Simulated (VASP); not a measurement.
# Ti2SnC (P6_3/mmc) in VASP: relaxation of shape and atoms at fixed volume with PBEsol

Aim: the relaxation of shape and atoms at fixed volume of Ti2SnC with PBEsol.

Program: VASP 6.6.1. These are calculated values, not measurements. Logs are shortened: lines on timing, memory, paths and dates and some standing lists are left out, and cuts for length are marked.

### 1 The cell of the first run

It takes space group P6_3/mmc (No. 194, hexagonal). Conventional cell: a = 3.171 Å, b = 3.171 Å, c = 13.764 Å, α = 90.00°, β = 90.00°, γ = 120.00°. Ti (site symmetry 3m) has 3 C at 2.14 Å and 3 Ti at 2.89 Å and 3 Sn at 2.96 Å within 3.0 Å. Within 3.9 Å of Sn (site symmetry -6m2) lie 6 Ti at 2.96 Å and 6 Sn at 3.17 Å and 6 C at 3.90 Å. Within 2.8 Å of C (site symmetry -3m) lie 6 Ti at 2.14 Å.

### 2 Relaxation of shape and atoms at fixed volume, PBEsol (14.98 Å³/atom)

Contents of INCAR:

```
SYSTEM = Ti2SnC
ALGO     = Normal         ! electronic algorithm
EDIFF    = 1E-7           ! SCF threshold, eV
EDIFFG   = -0.01          ! ionic threshold
ENCUT    = 600            ! plane-wave cutoff, eV
GGA      = PS             ! functional
GGA_COMPAT= .False.      
IBRION   = 2              ! ionic algorithm
ISIF     = 4              ! what is computed and relaxed
ISMEAR   = 0              ! smearing method
LASPH    = .True.         ! aspherical terms in the spheres
LCHARG   = .False.        ! write CHGCAR
LREAL    = .False.        ! projectors in reciprocal space
LWAVE    = .False.        ! write WAVECAR
NELM     = 120            ! most SCF steps
NELMIN   = 4            
NSW      = 50             ! ionic steps
PREC     = Accurate       ! precision mode
SIGMA    = 0.1            ! smearing width, eV
```

Contents of KPOINTS:

```
k-points
0
Gamma
  12 12 4
  0 0 0
```

Contents of POSCAR:

```
Ti2SnC
1.0
    3.1706534459      0.0000000000      0.0000000000
   -1.5853267230      2.7458664307      0.0000000000
    0.0000000000      0.0000000000     13.7638525483
Ti Sn C
4 2 2
Direct
    0.3333333333      0.6666666667      0.0811081368
    0.3333333333      0.6666666667      0.4188918632
    0.6666666667      0.3333333333      0.5811081368
    0.6666666667      0.3333333333      0.9188918632
    0.3333333333      0.6666666667      0.7500000000
    0.6666666667      0.3333333333      0.2500000000
    0.0000000000      0.0000000000      0.0000000000
    0.0000000000      0.0000000000      0.5000000000
```

Potentials or basis: VASP PAW PBE potentials, release 64 (Ti_sv, Sn_d, C).

The run is started by

```bash
$ cat potpaw_PBE.64/Ti_sv/POTCAR potpaw_PBE.64/Sn_d/POTCAR potpaw_PBE.64/C/POTCAR > POTCAR
$ mpirun -np 1 vasp_std > vasp.out
```

OUTCAR:

```text
SYSTEM = Ti2SnC
   EDIFF = 1E-7
   EDIFFG = -0.01
   ENCUT = 600
   GGA = PS
   IBRION = 2
   ISIF = 4
   ISMEAR = 0
   LASPH = .True.
   LREAL = .False.
   NELM = 120
   NELMIN = 4
   NSW = 50
   PREC = Accurate

 ion  position               nearest neighbor table
   1  0.333  0.667  0.081-   7 2.14   7 2.14   7 2.14   4 2.89   4 2.89   4 2.89   6 2.96   6 2.96
                             6 2.96
   2  0.333  0.667  0.419-   8 2.14   8 2.14   8 2.14   3 2.89   3 2.89   3 2.89   6 2.96   6 2.96
                             6 2.96
   3  0.667  0.333  0.581-   8 2.14   8 2.14   8 2.14   2 2.89   2 2.89   2 2.89   5 2.96   5 2.96
                             5 2.96
   4  0.667  0.333  0.919-   7 2.14   7 2.14   7 2.14   1 2.89   1 2.89   1 2.89   5 2.96   5 2.96
                             5 2.96
   5  0.333  0.667  0.750-   3 2.96   4 2.96   3 2.96   4 2.96   3 2.96   4 2.96
   6  0.667  0.333  0.250-   1 2.96   2 2.96   1 2.96   2 2.96   1 2.96   2 2.96
   7  0.000  0.000  0.000-   1 2.14   4 2.14   1 2.14   4 2.14   4 2.14   1 2.14
   8  0.000  0.000  0.500-   2 2.14   3 2.14   2 2.14   3 2.14   3 2.14   2 2.14

  LATTYP: Found a hexagonal cell.
 ALAT       =     3.1706534459
 C/A-ratio  =     4.3410144890

  Lattice vectors:

 A1 = (   3.1706534459,   0.0000000000,   0.0000000000)
 A2 = (  -1.5853267230,   2.7458664307,   0.0000000000)
 A3 = (   0.0000000000,   0.0000000000,  13.7638525483)

Analysis of symmetry for initial positions (statically):
=====================================================================
 Subroutine PRICEL returns:
 Original cell was already a primitive cell.

 Routine SETGRP: Setting up the symmetry group for a
 hexagonal supercell.

 Subroutine GETGRP returns: Found 24 space group operations
 (whereof 12 operations were pure point group operations)
 out of a pool of 24 trial point group operations.

The static configuration has the point symmetry D_3d.
 The point group associated with its full space group is D_6h.

Analysis of symmetry for dynamics (positions and initial velocities):
=====================================================================
 Subroutine PRICEL returns:
 Original cell was already a primitive cell.

 Routine SETGRP: Setting up the symmetry group for a
 hexagonal supercell.

 Subroutine GETGRP returns: Found 24 space group operations
 (whereof 12 operations were pure point group operations)
 out of a pool of 24 trial point group operations.

The dynamic configuration has the point symmetry D_3d.
 The point group associated with its full space group is D_6h.

 Subroutine INISYM returns: Found 24 space group operations
 (whereof 12 operations are pure point group operations),
 and found     1 'primitive' translations

----------------------------------------------------------------------------------------

                                     Primitive cell

  volume of cell :     119.8307

  direct lattice vectors                    reciprocal lattice vectors
     3.170653446  0.000000000  0.000000000     0.315392400  0.182091887  0.000000000
    -1.585326723  2.745866431  0.000000000     0.000000000  0.364183774  0.000000000
     0.000000000  0.000000000 13.763852548     0.000000000  0.000000000  0.072654077

  length of vectors
     3.170653446  3.170653446 13.763852548     0.364183774  0.364183774  0.072654077

  position of ions in fractional coordinates (direct lattice)
     0.333333333  0.666666667  0.081108137
     0.333333333  0.666666667  0.418891863
     0.666666667  0.333333333  0.581108137
     0.666666667  0.333333333  0.918891863
     0.333333333  0.666666667  0.750000000
     0.666666667  0.333333333  0.250000000
     0.000000000  0.000000000  0.000000000
     0.000000000  0.000000000  0.500000000

  ion indices of the primitive-cell ions
   primitive index   ion index
                 1           1
                 2           2
                 3           3
                 4           4
                 5           5
                 6           6
                 7           7
                 8           8

----------------------------------------------------------------------------------------

 KPOINTS: k-points

Automatic generation of k-mesh.
 Grid dimensions read from file:
 generate k-points for:   12   12    4

 Generating k-lattice:

  Cartesian coordinates                     Fractional coordinates (reciprocal lattice)
     0.026282700  0.015174324  0.000000000     0.083333333  0.000000000  0.000000000
     0.000000000  0.030348648  0.000000000     0.000000000  0.083333333  0.000000000
     0.000000000  0.000000000  0.018163519     0.000000000  0.000000000  0.250000000

  Length of vectors
     0.030348648  0.030348648  0.018163519

  Shift w.r.t. Gamma in fractional coordinates (k-lattice)
     0.000000000  0.000000000  0.000000000

 Subroutine IBZKPT returns following result:
 ===========================================

 Found     57 irreducible k-points:

 Following reciprocal coordinates:
            Coordinates               Weight
  0.000000  0.000000  0.000000      1.000000
  0.083333 -0.000000  0.000000      6.000000
  0.166667 -0.000000  0.000000      6.000000
  0.250000  0.000000  0.000000      6.000000
  0.333333 -0.000000  0.000000      6.000000
  0.416667 -0.000000  0.000000      6.000000
[... 16 lines left out ...]
  0.250000  0.000000  0.250000     12.000000
  0.333333 -0.000000  0.250000     12.000000
 [... further k-points ...]
   k-points           NKPTS =     57   k-points in BZ     NKDIM =     57   number of bands    NBANDS=     50
   number of dos      NEDOS =    301   number of ions     NIONS =      8
   total plane-waves  NPLWV =  87808
   dimension x,y,z NGX =    28 NGY =   28 NGZ =  112
   dimension x,y,z NGXF=    56 NGYF=   56 NGZF=  224
   ions per type =               4   2   2
   NGX,Y,Z   is equivalent  to a cutoff of  14.68, 14.68, 13.53 a.u.
   NGXF,Y,Z  is equivalent  to a cutoff of  29.36, 29.36, 27.06 a.u.
 SYSTEM =  Ti2SnC
   PREC   = accura    normal or accurate (medium, high low for compatibility)
   ISTART =      0    job   : 0-new  1-cont  2-samecut
   ICHARG =      2    charge: 1-file 2-atom 10-const
   ISPIN  =      1    spin polarized calculation?
   LNONCOLLINEAR =      F non collinear calculations
   LSORBIT =      F    spin-orbit coupling
   LASPH  =      T    aspherical Exc in radial PAW
   ENCUT  =  600.0 eV  44.10 Ry    6.64 a.u.   6.33  6.33 27.49*2*pi/ulx,y,z
   NELM   =    120;   NELMIN=  4; NELMDL= -5     # of ELM steps
   EDIFF  = 0.1E-06   stopping-criterion for ELM
   LREAL  =      F    real-space projection
   EDIFFG = -.1E-01   stopping-criterion for IOM
   NSW    =     50    number of steps for IOM
   IBRION =      2    ionic relax: 0-MD 1-quasi-New 2-CG
   NFREE  =      1    steps in history (QN), initial steepest desc. (CG)
   ISIF   =      4    stress and relaxation
   ISYM   =      2    0-nonsym 1-usesym 2-fastsym
   POTIM  = 0.5000    time-step for ionic-motion
   TEBEG  =    0.0;   TEEND  =   0.0 temperature during run
   PSTRESS=    0.0 pullay stress
   NELECT =      84.0000    total number of electrons
   NUPDOWN=      -1.0000    fix difference up-down
   EMIN   =  10.00;   EMAX   =-10.00  energy-range for DOS
   EFERMI =   0.00;   METHOD = LEGACY
   ISMEAR =     0;   SIGMA  =   0.10  broadening in eV -4-tet -1-fermi 0-gaus
   EFERMI_NEDOS =   21; number of points for ismear=-14 and -15
   IALGO  =     38    algorithm
   IMIX   =      4    mixing-type and parameters
     AMIX     =   0.40;   BMIX     =  1.00
     AMIX_MAG =   1.60;   BMIX_MAG =  1.00
  volume/ion in A,a.u.               =      14.98       101.08
  Fermi-wavevector in a.u.,A,eV,Ry     =   1.454271  2.748173 28.774998  2.114903
  Thomas-Fermi vector in A             =   2.571441
   LORBIT       =      0    0 simple, 1 ext, 2 COOP (PROOUT), +10 PAW based schemes
   GGA     = PS    functional components
   LHFCALC =     F    Hartree Fock is set to
   AEXX    =    0.0000 exact exchange contribution
   IVDW    =     0    specifies the selected vdW correction
   LEPSILON=     F    determine dielectric tensor
   LRPA    =     F    only Hartree local field effects (RPA)
 conjugate gradient relaxation of ions
 non-spin polarized calculation
 Gauss-broadening in eV      SIGMA  =   0.10
  energy-cutoff  :      600.00
  volume of cell :      119.83
 maximum number of plane-waves:      4039
 NGX is ok and might be reduce to    28
   NGX = 13   NGY = 13   NGZ = 55

--------------------------------------- Ionic step        1  -------------------------------------------

 number of electron      83.9999986 magnetization

 Free energy of the ion-electron system (eV)
  ---------------------------------------------------
  ext. energy  EPLUGINS =         0.00000000
  ---------------------------------------------------
  free energy    TOTEN  =       -67.61414807 eV

  energy without entropy =      -67.59253167  energy(sigma->0) =      -67.60333987

------------------------ aborting loop because EDIFF is reached ----------------------------------------

  FORCE on cell =-STRESS in cart. coord.  units (eV):
  Direction    XX          YY          ZZ          XY          YZ          ZX
  --------------------------------------------------------------------------------------
  -------------------------------------------------------------------------------------
  Total       -3.3700482     -3.3700482     -3.4770941      0.0000000      0.0000000      0.0000000
  in kB      -45.0586842    -45.0586842    -46.4899233      0.0000000      0.0000000      0.0000000
  external PRESSURE =     -45.5357639 kB  Pullay stress =       0.0000000 kB
[... 111 lines left out ...]
  energy  without entropy=      -67.5976037406  energy(sigma->0) =      -67.60841490

--------------------------------------- Ionic step        4  -------------------------------------------

 number of electron      83.9999983 magnetization

 Free energy of the ion-electron system (eV)
  ---------------------------------------------------
  ext. energy  EPLUGINS =         0.00000000
  ---------------------------------------------------
  free energy    TOTEN  =       -67.61936323 eV

  energy without entropy =      -67.59783560  energy(sigma->0) =      -67.60859941

 E-fermi :   9.6787     XC(G=0): -11.9679

 val. band max:        9.6589269956   @ k =   0.2500   0.2500   0.2500
 cond. band min:       9.6845663056   @ k =   0.1667   0.1667   0.0000
 fundamental gap:      0.0256393100
 Fermi energy:         9.6786673260

 k-point     1 :       0.0000    0.0000    0.0000
  band No.  band energies     occupation
      1     -47.1012      2.00000
      2     -47.1011      2.00000
      3     -47.0234      2.00000
      4     -47.0233      2.00000
      5     -23.7301      2.00000
      6     -23.7272      2.00000
[... 1261 lines left out ...]
     49      11.6780      0.00000
     50      11.7130      0.00000

 [... further k-points ...]

------------------------ aborting loop because EDIFF is reached ----------------------------------------

  FORCE on cell =-STRESS in cart. coord.  units (eV):
  Direction    XX          YY          ZZ          XY          YZ          ZX
  --------------------------------------------------------------------------------------
  -------------------------------------------------------------------------------------
  Total       -3.0291142     -3.0291142     -2.9956948      0.0000000      0.0000000     -0.0000000
  in kB      -40.5002810    -40.5002810    -40.0534517      0.0000000      0.0000000     -0.0000000
  external PRESSURE =     -40.3513379 kB  Pullay stress =       0.0000000 kB
[... 23 lines left out ...]
  FREE ENERGIE OF THE ION-ELECTRON SYSTEM (eV)
  ---------------------------------------------------
  free  energy   TOTEN  =       -67.6193632270 eV

  energy  without entropy=      -67.5978355983  energy(sigma->0) =      -67.60859941

 reached required accuracy - stopping structural energy minimisation
```

It took 28 min on 1 thread of Oxide Virtual Turin-like, shared host; peak memory 0.5 GiB.

What came out:

```
Free energy               : -67.6194 eV
Energy gained by relaxing : 0.7 meV/atom
Ionic steps               : 4
Pressure after relaxing   : -4.0 GPa
Band gap on the k mesh    : zero (bands 42 and 43 overlap by 1.12 eV)
```

Step by step:
| step | energy change (eV) | largest force (eV/Å) | pressure (GPa) | volume (Å³) |
| --- | --- | --- | --- | --- |
| 1 | 0.0000 | 0.2252 | -4.55 | 119.83 |
| 2 | -0.0051 | 0.0088 | -4.06 | 119.83 |
| 3 | -0.0051 | 0.0024 | -4.06 | 119.83 |
| 4 | -0.0052 | 0.0003 | -4.04 | 119.83 |

Final structure:
```xyz
8
Lattice="3.1698 0.0000 0.0000 -1.5849 2.7451 0.0000 0.0000 0.0000 13.7712" Properties=species:S:1:pos:R:3 pbc="T T T"
Ti    0.0000    1.8301    1.1054
Ti    0.0000    1.8301    5.7802
Ti    1.5849    0.9150    7.9910
Ti    1.5849    0.9150   12.6658
Sn    0.0000    1.8301   10.3284
Sn    1.5849    0.9150    3.4428
C    -1.5849    2.7451   13.7712
C    -1.5849    2.7451    6.8856
```

Levels at points of the mesh, in eV from the Fermi level:
```
           k point  band 40  band 41  band 42  band 43  band 44  band 45
(0.00, 0.00, 0.00)     0.29     0.30     0.30     0.38     0.54     1.21
(0.50, 0.00, 0.00)    -1.97    -1.60    -1.57     1.06     1.25     1.46
(0.00, 0.00, 0.50)     0.30     0.30     0.30     0.47     0.47     1.28
(0.50, 0.00, 0.50)    -2.02    -1.58    -1.58     1.27     1.27     1.47
```

Caveat: the PAW data sets were made with another functional, which shifts forces and pressure a little; spin-orbit coupling is left out, which moves the levels of the heavy elements.

The gap in the log of VASP goes by the Fermi energy; the results here count the filled bands.